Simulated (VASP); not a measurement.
# ScZn (Pm-3m) in VASP: single point with r2SCAN

Aim: the single point of ScZn with r2SCAN.

Everything below comes from runs of VASP 6.6.1. Logs are shortened: lines on timing, memory, paths and dates and some standing lists are left out, and cuts for length are marked.

## (1) The cell of the first run

The structure is cubic, space group Pm-3m (No. 221). Conventional cell: a = 3.396 Å, b = 3.396 Å, c = 3.396 Å, α = 90.00°, β = 90.00°, γ = 90.00°. Within 3.9 Å of Zn (site symmetry m-3m) lie 8 Sc at 2.94 Å and 6 Zn at 3.40 Å. Sc (site symmetry m-3m) has 8 Zn at 2.94 Å and 6 Sc at 3.40 Å within 3.9 Å.

## (2) Single point, r2SCAN

POSCAR

```
ScZn
1.0
    3.3961620000      0.0000000000      0.0000000000
    0.0000000000      3.3961620000      0.0000000000
    0.0000000000      0.0000000000      3.3961620000
Zn Sc
1 1
Direct
    0.5000000000      0.5000000000      0.5000000000
    0.0000000000      0.0000000000      0.0000000000
```

INCAR.step1

```
SYSTEM = ScZn
ALGO     = Normal         ! electronic algorithm
EDIFF    = 1E-4           ! SCF threshold, eV
ENCUT    = 520            ! plane-wave cutoff, eV
GGA      = PE             ! functional
ISMEAR   = -1             ! smearing method
LASPH    = .True.         ! aspherical terms in the spheres
LCHARG   = .False.        ! write CHGCAR
LREAL    = .False.        ! projectors in reciprocal space
LWAVE    = .True.         ! write WAVECAR
NBANDS   = 18             ! bands
NELM     = 100            ! most SCF steps
PREC     = Accurate       ! precision mode
SIGMA    = 0.1148         ! smearing width, eV
```

INCAR.step2

```
SYSTEM = ScZn
ALGO     = Normal         ! electronic algorithm
EDIFF    = 1E-6           ! SCF threshold, eV
ENCUT    = 520            ! plane-wave cutoff, eV
ISIF     = 2              ! what is computed and relaxed
ISMEAR   = -1             ! smearing method
ISTART   = 1            
LASPH    = .True.         ! aspherical terms in the spheres
LCHARG   = .False.        ! write CHGCAR
LMIXTAU  = .True.       
LREAL    = .False.        ! projectors in reciprocal space
LWAVE    = .False.        ! write WAVECAR
METAGGA  = R2SCAN         ! meta-GGA
NBANDS   = 18             ! bands
NELM     = 100            ! most SCF steps
PREC     = Accurate       ! precision mode
SIGMA    = 0.1148         ! smearing width, eV
```

KPOINTS

```
k-points
0
Gamma
  10 10 10
  0 0 0
```

Potentials or basis: VASP PAW PBE potentials, release 64 (Zn, Sc_sv).

On the command line:

```sh
$ cat potpaw_PBE.64/Zn/POTCAR potpaw_PBE.64/Sc_sv/POTCAR > POTCAR
$ cp INCAR.step1 INCAR
$ mpirun -np 1 vasp_std > vasp.out
$ cp INCAR.step2 INCAR
$ mpirun -np 1 vasp_std > vasp.out
```

OUTCAR:

```text
SYSTEM = ScZn
   EDIFF = 1E-6
   ENCUT = 520
   ISIF = 2
   ISMEAR = -1
   ISTART = 1
   LASPH = .True.
   LREAL = .False.
   METAGGA = R2SCAN
   NELM = 100
   PREC = Accurate

 ion  position               nearest neighbor table
   1  0.500  0.500  0.500-   2 2.94   2 2.94   2 2.94   2 2.94   2 2.94   2 2.94   2 2.94   2 2.94

   2  0.000  0.000  0.000-   1 2.94   1 2.94   1 2.94   1 2.94   1 2.94   1 2.94   1 2.94   1 2.94

  LATTYP: Found a simple cubic cell.
 ALAT       =     3.3961620000

  Lattice vectors:

 A1 = (   3.3961620000,   0.0000000000,   0.0000000000)
 A2 = (   0.0000000000,   3.3961620000,   0.0000000000)
 A3 = (   0.0000000000,   0.0000000000,   3.3961620000)

Analysis of symmetry for initial positions (statically):
=====================================================================
 Subroutine PRICEL returns:
 Original cell was already a primitive cell.

 Routine SETGRP: Setting up the symmetry group for a
 simple cubic supercell.

 Subroutine GETGRP returns: Found 48 space group operations
 (whereof 48 operations were pure point group operations)
 out of a pool of 48 trial point group operations.

The static configuration has the point symmetry O_h .

Analysis of symmetry for dynamics (positions and initial velocities):
=====================================================================
 Subroutine PRICEL returns:
 Original cell was already a primitive cell.

 Routine SETGRP: Setting up the symmetry group for a
 simple cubic supercell.

 Subroutine GETGRP returns: Found 48 space group operations
 (whereof 48 operations were pure point group operations)
 out of a pool of 48 trial point group operations.

The dynamic configuration has the point symmetry O_h .

 Subroutine INISYM returns: Found 48 space group operations
 (whereof 48 operations are pure point group operations),
 and found     1 'primitive' translations

----------------------------------------------------------------------------------------

                                     Primitive cell

  volume of cell :      39.1710

  direct lattice vectors                    reciprocal lattice vectors
     3.396162000  0.000000000  0.000000000     0.294450029  0.000000000  0.000000000
     0.000000000  3.396162000  0.000000000     0.000000000  0.294450029  0.000000000
     0.000000000  0.000000000  3.396162000     0.000000000  0.000000000  0.294450029

  length of vectors
     3.396162000  3.396162000  3.396162000     0.294450029  0.294450029  0.294450029

  position of ions in fractional coordinates (direct lattice)
     0.500000000  0.500000000  0.500000000
     0.000000000  0.000000000  0.000000000

  ion indices of the primitive-cell ions
   primitive index   ion index
                 1           1
                 2           2

----------------------------------------------------------------------------------------

 KPOINTS: k-points

Automatic generation of k-mesh.
 Grid dimensions read from file:
 generate k-points for:   10   10   10

 Generating k-lattice:

  Cartesian coordinates                     Fractional coordinates (reciprocal lattice)
     0.029445003  0.000000000  0.000000000     0.100000000  0.000000000  0.000000000
     0.000000000  0.029445003  0.000000000     0.000000000  0.100000000  0.000000000
     0.000000000  0.000000000  0.029445003     0.000000000  0.000000000  0.100000000

  Length of vectors
     0.029445003  0.029445003  0.029445003

  Shift w.r.t. Gamma in fractional coordinates (k-lattice)
     0.000000000  0.000000000  0.000000000

 Subroutine IBZKPT returns following result:
 ===========================================

 Found     56 irreducible k-points:

 Following reciprocal coordinates:
            Coordinates               Weight
  0.000000  0.000000  0.000000      1.000000
  0.100000  0.000000  0.000000      6.000000
  0.200000  0.000000  0.000000      6.000000
  0.300000  0.000000  0.000000      6.000000
  0.400000  0.000000  0.000000      6.000000
  0.500000  0.000000  0.000000      3.000000
[... 16 lines left out ...]
  0.200000  0.100000  0.100000     24.000000
  0.300000  0.100000  0.100000     24.000000
 [... further k-points ...]
   k-points           NKPTS =     56   k-points in BZ     NKDIM =     56   number of bands    NBANDS=     18
   number of dos      NEDOS =    301   number of ions     NIONS =      2
   total plane-waves  NPLWV =  21952
   dimension x,y,z NGX =    28 NGY =   28 NGZ =   28
   dimension x,y,z NGXF=    56 NGYF=   56 NGZF=   56
   ions per type =               1   1
   NGX,Y,Z   is equivalent  to a cutoff of  13.71, 13.71, 13.71 a.u.
   NGXF,Y,Z  is equivalent  to a cutoff of  27.41, 27.41, 27.41 a.u.
 SYSTEM =  ScZn
   PREC   = accura    normal or accurate (medium, high low for compatibility)
   ISTART =      1    job   : 0-new  1-cont  2-samecut
   ICHARG =      0    charge: 1-file 2-atom 10-const
   ISPIN  =      1    spin polarized calculation?
   LNONCOLLINEAR =      F non collinear calculations
   LSORBIT =      F    spin-orbit coupling
   LASPH  =      T    aspherical Exc in radial PAW
   ENCUT  =  520.0 eV  38.22 Ry    6.18 a.u.   6.31  6.31  6.31*2*pi/ulx,y,z
   NELM   =    100;   NELMIN=  2; NELMDL=  0     # of ELM steps
   EDIFF  = 0.1E-05   stopping-criterion for ELM
   LREAL  =      F    real-space projection
   EDIFFG = 0.1E-04   stopping-criterion for IOM
   NSW    =      0    number of steps for IOM
   IBRION =     -1    ionic relax: 0-MD 1-quasi-New 2-CG
   NFREE  =      0    steps in history (QN), initial steepest desc. (CG)
   ISIF   =      2    stress and relaxation
   ISYM   =      2    0-nonsym 1-usesym 2-fastsym
   POTIM  = 0.5000    time-step for ionic-motion
   TEBEG  =    0.0;   TEEND  =   0.0 temperature during run
   PSTRESS=    0.0 pullay stress
   NELECT =      23.0000    total number of electrons
   NUPDOWN=      -1.0000    fix difference up-down
   EMIN   =  10.00;   EMAX   =-10.00  energy-range for DOS
   EFERMI =   0.00;   METHOD = LEGACY
   ISMEAR =    -1;   SIGMA  =   0.11  broadening in eV -4-tet -1-fermi 0-gaus
   EFERMI_NEDOS =   21; number of points for ismear=-14 and -15
   IALGO  =     38    algorithm
   IMIX   =      4    mixing-type and parameters
     AMIX     =   0.40;   BMIX     =  1.00
     AMIX_MAG =   1.60;   BMIX_MAG =  1.00
  volume/ion in A,a.u.               =      19.59       132.17
  Fermi-wavevector in a.u.,A,eV,Ry     =   1.370868  2.590565 25.569153  1.879280
  Thomas-Fermi vector in A             =   2.496616
   LORBIT       =      0    0 simple, 1 ext, 2 COOP (PROOUT), +10 PAW based schemes
   METAGGA = R2SCAN    functional components
   LHFCALC =     F    Hartree Fock is set to
   AEXX    =    0.0000 exact exchange contribution
   IVDW    =     0    specifies the selected vdW correction
   LEPSILON=     F    determine dielectric tensor
   LRPA    =     F    only Hartree local field effects (RPA)
 non-spin polarized calculation
  energy-cutoff  :      520.00
  volume of cell :       39.17
 maximum number of plane-waves:      1076
 NGX is ok and might be reduce to    28
   NGX = 13   NGY = 13   NGZ = 13

 number of electron      22.9999990 magnetization

 Free energy of the ion-electron system (eV)
  ---------------------------------------------------
  ext. energy  EPLUGINS =         0.00000000
  ---------------------------------------------------
  free energy    TOTEN  =       -21.10988084 eV

  energy without entropy =      -21.04311494  energy(sigma->0) =      -21.07649789

 E-fermi :   3.4301     XC(G=0): -11.4906

 val. band max:        3.4135041227   @ k =   0.2000   0.2000   0.1000
 cond. band min:       3.4981914377   @ k =   0.3000   0.2000   0.2000
 fundamental gap:      0.0846873150
 Fermi energy:         3.4301210209

 k-point     1 :       0.0000    0.0000    0.0000
  band No.  band energies     occupation
      1     -48.5434      2.00000
      2     -26.1175      2.00000
      3     -26.1175      2.00000
      4     -26.1175      2.00000
      5      -4.5050      2.00000
      6      -3.9834      2.00000
[... 10 lines left out ...]
     17       8.8606      0.00000
     18       8.8606      0.00000

 k-point     2 :       0.1000    0.0000    0.0000
  band No.  band energies     occupation
      1     -48.5421      2.00000
      2     -26.1327      2.00000
      3     -26.1162      2.00000
      4     -26.1162      2.00000
      5      -4.3560      2.00000
      6      -3.9757      2.00000
[... 10 lines left out ...]
     17       9.2816      0.00000
     18       9.2816      0.00000

 k-point     3 :       0.2000    0.0000    0.0000
  band No.  band energies     occupation
      1     -48.5389      2.00000
      2     -26.1722      2.00000
      3     -26.1129      2.00000
      4     -26.1129      2.00000
      5      -4.0128      2.00000
      6      -3.9555      2.00000
[... 10 lines left out ...]
     17      10.2363      0.00000
     18      10.2363      0.00000

 k-point     4 :       0.3000    0.0000    0.0000
  band No.  band energies     occupation
      1     -48.5350      2.00000
      2     -26.2206      2.00000
      3     -26.1087      2.00000
      4     -26.1087      2.00000
      5      -3.9305      2.00000
      6      -3.9044      2.00000
[... 10 lines left out ...]
     17      11.4400      0.00000
     18      11.4400      0.00000

 k-point     5 :       0.4000    0.0000    0.0000
  band No.  band energies     occupation
      1     -48.5318      2.00000
      2     -26.2594      2.00000
      3     -26.1053      2.00000
      4     -26.1053      2.00000
      5      -3.9102      2.00000
      6      -3.8559      2.00000
[... 10 lines left out ...]
     17      12.7784      0.00000
     18      12.7784      0.00000

 k-point     6 :       0.5000    0.0000    0.0000
  band No.  band energies     occupation
      1     -48.5305      2.00000
      2     -26.2742      2.00000
      3     -26.1040      2.00000
      4     -26.1040      2.00000
      5      -3.9024      2.00000
      6      -3.8388      2.00000
[... 10 lines left out ...]
     17      13.1621      0.00000
     18      13.7816      0.00000

 k-point     7 :       0.1000    0.1000    0.0000
  band No.  band energies     occupation
      1     -48.5409      2.00000
      2     -26.1323      2.00000
      3     -26.1304      2.00000
      4     -26.1149      2.00000
      5      -4.2120      2.00000
      6      -3.9590      2.00000
[... 10 lines left out ...]
     17       8.6835      0.00000
     18       9.6380      0.00000

 k-point     8 :       0.2000    0.1000    0.0000
  band No.  band energies     occupation
      1     -48.5377      2.00000
      2     -26.1706      2.00000
      3     -26.1276      2.00000
      4     -26.1116      2.00000
      5      -3.9635      2.00000
      6      -3.9254      2.00000
[... 10 lines left out ...]
     17       9.4484      0.00000
     18      10.4968      0.00000
[... 229 lines left out ...]
     17       8.8128      0.00000
     18      10.2483      0.00000

 k-point    20 :       0.5000    0.4000    0.0000
  band No.  band energies     occupation
      1     -48.5194      2.00000
      2     -26.2532      2.00000
      3     -26.2371      2.00000
      4     -26.0912      2.00000
      5      -3.9790      2.00000
      6      -3.9048      2.00000
[... 10 lines left out ...]
     17       8.8414      0.00000
     18       9.8170      0.00000

 k-point    21 :       0.5000    0.5000    0.0000
  band No.  band energies     occupation
      1     -48.5182      2.00000
      2     -26.2510      2.00000
      3     -26.2510      2.00000
      4     -26.0899      2.00000
      5      -3.9988      2.00000
      6      -3.9075      2.00000
[... 10 lines left out ...]
     17       8.6558      0.00000
     18       9.5622      0.00000

 k-point    22 :       0.1000    0.1000    0.1000
  band No.  band energies     occupation
      1     -48.5397      2.00000
      2     -26.1317      2.00000
      3     -26.1290      2.00000
      4     -26.1290      2.00000
      5      -4.0718      2.00000
      6      -3.9398      2.00000
[... 10 lines left out ...]
     17       8.9107      0.00000
     18       8.9712      0.00000

 k-point    23 :       0.2000    0.1000    0.1000
  band No.  band energies     occupation
      1     -48.5365      2.00000
      2     -26.1691      2.00000
      3     -26.1270      2.00000
      4     -26.1255      2.00000
      5      -3.9228      2.00000
      6      -3.9094      2.00000
[... 10 lines left out ...]
     17       9.5922      0.00000
     18       9.7643      0.00000

 k-point    24 :       0.3000    0.1000    0.1000
  band No.  band energies     occupation
      1     -48.5326      2.00000
      2     -26.2168      2.00000
      3     -26.1225      2.00000
      4     -26.1212      2.00000
      5      -3.9015      2.00000
      6      -3.8574      2.00000
[... 10 lines left out ...]
     17      10.3981      0.00000
     18      10.7375      0.00000

 [... further k-points ...]
[... 5 lines left out ...]
  --------------------------------------------------------------------------------------
  -------------------------------------------------------------------------------------
  Total       -0.9618554     -0.9618554     -0.9618554     -0.0000000      0.0000000      0.0000000
  in kB      -39.3418866    -39.3418866    -39.3418866     -0.0000000      0.0000000      0.0000000
  external PRESSURE =     -39.3418866 kB  Pullay stress =       0.0000000 kB

 VOLUME and BASIS-vectors are now :
 -----------------------------------------------------------------------------
  energy-cutoff  :      520.00
  volume of cell :       39.17
      direct lattice vectors                 reciprocal lattice vectors
     3.396162000  0.000000000  0.000000000     0.294450029  0.000000000  0.000000000
     0.000000000  3.396162000  0.000000000     0.000000000  0.294450029  0.000000000
     0.000000000  0.000000000  3.396162000     0.000000000  0.000000000  0.294450029

 POSITION                                       TOTAL-FORCE (eV/Angst)
 -----------------------------------------------------------------------------------
      1.69808      1.69808      1.69808         0.000000      0.000000      0.000000
      0.00000      0.00000      0.00000         0.000000      0.000000      0.000000
 -----------------------------------------------------------------------------------
    total drift:                                0.000000      0.000000      0.000000

  FREE ENERGIE OF THE ION-ELECTRON SYSTEM (eV)
  ---------------------------------------------------
  free  energy   TOTEN  =       -21.1098808443 eV

  energy  without entropy=      -21.0431149431  energy(sigma->0) =      -21.07649789
```

It took 2.3 min on 1 thread of AMD EPYC 7R13 (Zen 3), shared host; peak memory 0.16 GiB.

Results:

| Property | Result |
| --- | --- |
| Free energy | -21.1099 eV |
| Pressure | -3.9 GPa |
| Band gap on the k mesh | zero (an odd number of electrons rules out a gap without spin polarisation) |

Caveat: the cell stands under tension; the PAW data sets were made with another functional, which shifts forces and pressure a little.

The gap in the log of VASP goes by the Fermi energy; the results here count the filled bands.